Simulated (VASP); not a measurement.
# HgS (Cinnabar): input slips in a band-gap run and what they do, part 2 of 2

Some runs for the gap of HgS (Cinnabar) get a fault in the input on purpose. Which of them show, and how? The starting structure is a measured crystal structure from the Crystallography Open Database. Cell and atoms stay as given unless a step says otherwise.

VASP 6.6.1.

Results so far: reference 1.308 eV; a cutoff far too low 1.181 eV.

**5. Bands with too few electronic steps**

Level of this step: LDA; plane waves and PAW (Hg, S) (VASP).

A slip made on purpose: too few electronic steps. Against step 2 the input has NELM = 4.

The input, INCAR:

```
SYSTEM = HgS
PREC = Accurate
ENCUT = 350
EDIFF = 1E-06
NELM = 4
ISMEAR = 0
SIGMA = 0.03
LREAL = .FALSE.
ALGO = Normal
GGA = CA
NBANDS = 43
LORBIT = 11
LWAVE = .FALSE.
LCHARG = .FALSE.
KPAR = 4
```

The input, POSCAR:

```
HgS
1.0
    4.1450000000      0.0000000000      0.0000000000
   -2.0725000000      3.5896752987      0.0000000000
    0.0000000000      0.0000000000      9.4960000000
Hg S
3 3
Direct
    0.2802000000      0.2802000000      0.0000000000
    0.0000000000      0.7198000000      0.3333333333
    0.7198000000      0.0000000000      0.6666666667
    0.5111000000      0.5111000000      0.5000000000
    0.0000000000      0.4889000000      0.8333333333
    0.4889000000      0.0000000000      0.1666666667
```

The input, KPOINTS:

```
Automatic mesh
0
Gamma
6 6 4
0 0 0
```

The input, KPOINTS_OPT:

```
Line mode
8
Line-mode
Reciprocal
  0.00000000   0.00000000   0.00000000 GAMMA
  0.50000000   0.00000000   0.00000000 M

  0.50000000   0.00000000   0.00000000 M
  0.33333333   0.33333333   0.00000000 K

  0.33333333   0.33333333   0.00000000 K
  0.00000000   0.00000000   0.00000000 GAMMA

  0.00000000   0.00000000   0.00000000 GAMMA
  0.00000000   0.00000000   0.50000000 A

  0.00000000   0.00000000   0.50000000 A
  0.50000000   0.00000000   0.50000000 L

  0.50000000   0.00000000   0.50000000 L
  0.33333333   0.33333333   0.50000000 H

  0.33333333   0.33333333   0.50000000 H
  0.00000000   0.00000000   0.50000000 A

  0.50000000   0.00000000   0.50000000 L
  0.50000000   0.00000000   0.00000000 M

  0.33333333   0.33333333   0.00000000 K
  0.33333333   0.33333333   0.50000000 H
```

The projector-augmented-wave data sets are Hg and S (LDA family, release 64).

Started as:

```console
$ mpirun -np 4 vasp_std
```

Output:

```text
[... set-up lines as in an earlier step ...]
 entering main loop
       N       E                     dE             d eps       ncg     rms          rms(c)
[... 4 cycles as in an earlier step ...]
 -----------------------------------------------------------------------------
|                                                                             |
|           W    W    AA    RRRRR   N    N  II  N    N   GGGG   !!!           |
|           W    W   A  A   R    R  NN   N  II  NN   N  G    G  !!!           |
|           W    W  A    A  R    R  N N  N  II  N N  N  G       !!!           |
|           W WW W  AAAAAA  RRRRR   N  N N  II  N  N N  G  GGG   !            |
|           WW  WW  A    A  R   R   N   NN  II  N   NN  G    G                |
|           W    W  A    A  R    R  N    N  II  N    N   GGGG   !!!           |
|                                                                             |
|     The electronic self-consistency was not achieved in the given           |
|     number of steps (NELM). The forces and other quantities evaluated       |
|     might not be reliable so examine the results carefully. If you find     |
|     spurious results, we suggest increasing NELM, if you were close to      |
|     convergence or switching to a different ALGO or adjusting the           |
|     density mixing parameters otherwise.                                    |
|                                                                             |
 -----------------------------------------------------------------------------

   1 F= -.19434454E+02 E0= -.19434454E+02  d E =-.857751E-20
 Start KPOINTS_OPT (optional k-point list driver)
k-point batch [1-24\72]
       N       E                     dE             ncg
DAV:   1     0.335617067701E+04   -0.18958E+05     2064
DAV:   2    -0.413818542404E+04   -0.74944E+04     2331
DAV:   3    -0.451392275745E+04   -0.37574E+03     2453
DAV:   4    -0.451712416239E+04   -0.32014E+01     2456
[...]
k-point batch [49-72\72]
       N       E                     dE             ncg
DAV:   1     0.327813072778E+04   -0.24876E+05     2064
DAV:   2    -0.418960013722E+04   -0.74677E+04     2340
DAV:   3    -0.456245147547E+04   -0.37285E+03     2418
DAV:   4    -0.456557707818E+04   -0.31256E+01     2416
```

It took 24 s on 4 MPI ranks of Intel Xeon Platinum 8488C (Sapphire Rapids), shared host; peak memory 0.96 GiB.

Parts of OUTCAR (step 5):

```text
  Total      -23.9595249    -23.9595249    -23.7260742      0.0000000      0.0000000     -0.0000000
  in kB     -271.6866986   -271.6866986   -269.0395072      0.0000000      0.0000000     -0.0000000
  external PRESSURE =    -270.8043014 kB  Pullay stress =       0.0000000 kB

 POSITION                                       TOTAL-FORCE (eV/Angst)
 -----------------------------------------------------------------------------------
      0.58071      1.00583      0.00000        -0.046947     -0.081315     -0.000000
     -1.49179      2.58385      3.16533        -0.046947      0.081315     -0.000000
      2.98357      0.00000      6.33067         0.093894     -0.000000     -0.000000
      1.05925      1.83468      4.74800         0.088325      0.152984     -0.000000
     -1.01325      1.75499      7.91333         0.088325     -0.152984     -0.000000
      2.02649      0.00000      1.58267        -0.176650     -0.000000      0.000000
 -----------------------------------------------------------------------------------
    total drift:                                0.000000      0.000000      0.000000

  FREE ENERGIE OF THE ION-ELECTRON SYSTEM (eV)
  ---------------------------------------------------
  free  energy   TOTEN  =       -19.4344538057 eV

  energy  without entropy=      -19.4344538057  energy(sigma->0) =      -19.43445381

[... 2 parts as in an earlier step ...]

[... 1 further part left out ...]
[key lines of the parts left out:]
E-fermi :   1.8850
```

The electronic loop didn't reach EDIFF within its 4 cycles (NELM).

**6. Bands with a hybrid's name typed into the meta-GGA tag**

A slip made on purpose: a hybrid's name typed into the meta-GGA tag. Against step 2 the input has METAGGA = HSE06 and no GGA (also changed: NELM).

The input, INCAR:

```
SYSTEM = HgS
PREC = Accurate
ENCUT = 350
EDIFF = 1E-06
NELM = 60
ISMEAR = 0
SIGMA = 0.03
LREAL = .FALSE.
ALGO = Normal
NBANDS = 43
LORBIT = 11
LWAVE = .FALSE.
LCHARG = .FALSE.
KPAR = 4
METAGGA = HSE06
```

POSCAR is that of step 5.

KPOINTS is that of step 5.

KPOINTS_OPT is that of step 5.

Started as:

```console
$ mpirun -np 4 vasp_std
```

Output:

```text
[banner, memory and clock lines left out]
running    4 mpi-ranks, on    1 nodes
[...]
|                                                                             |
|     EEEEEEE  RRRRRR   RRRRRR   OOOOOOO  RRRRRR      ###     ###     ###     |
|     E        R     R  R     R  O     O  R     R     ###     ###     ###     |
|     E        R     R  R     R  O     O  R     R     ###     ###     ###     |
|     EEEEE    RRRRRR   RRRRRR   O     O  RRRRRR       #       #       #      |
|     E        R   R    R   R    O     O  R   R                               |
|     E        R    R   R    R   O     O  R    R      ###     ###     ###     |
|     EEEEEEE  R     R  R     R  OOOOOOO  R     R     ###     ###     ###     |
|                                                                             |
|     Error: One of the selected functionals does not exist.                  |
|                                                                             |
|       ---->  I REFUSE TO CONTINUE WITH THIS SICK JOB ... BYE!!! <----       |
|                                                                             |

1
1
1
1
```

Wall time 5 s (4 MPI ranks).

VASP stopped with this message: “Error: One of the selected functionals does not exist”.

**7. The runs compared**

```csv
run,ended,gap (eV),change (eV),core minutes
reference,converged,1.308,-,3.73
a cutoff far too low,converged,1.181,-0.127,0.747
no empty bands,converged,-,-,1.0
too few electronic steps,not converged,-,-,1.6
a hybrid's name typed into the meta-GGA tag,stopped by VASP,-,-,0.333
```

Core minutes are wall time times ranks of the run shown, on a shared host.

**8. Outcome**

```yaml
reference_gap: 1.308 eV
gap_with_a_cutoff_far_too_low: 1.181 eV
run_with_no_empty_bands: converged
run_with_too_few_electronic_steps: not converged
run_with_a_hybrid_s_name_typed_into_the_meta_gga_tag: stopped by VASP
```

**Reading.** VASP stopped by itself in the run with a hybrid's name typed into the meta-GGA tag. The run with too few electronic steps didn't converge. The run without empty bands converged, and still can't show a gap. Finished, but with signs in the output that stand out against the reference: a cutoff far too low, with the gap changed by -0.13 eV (signs: a stress of up to 340.2 GPa and forces of up to 0.73 eV/Å). Further runs on this material are not shown.

[Lines on the potential files, build, host, timing and source positions are cut from VASP's logs without a mark.]

[Logs are printed without paths, hosts, clocks, repeated set-up lines and the standing remarks that a program may print on its own settings, such as how far it seeks lower states.]

[Hosts, paths, dates, database ids (printed as entryN), source tags and the programs' standing remarks are cut or masked in the printed files.]
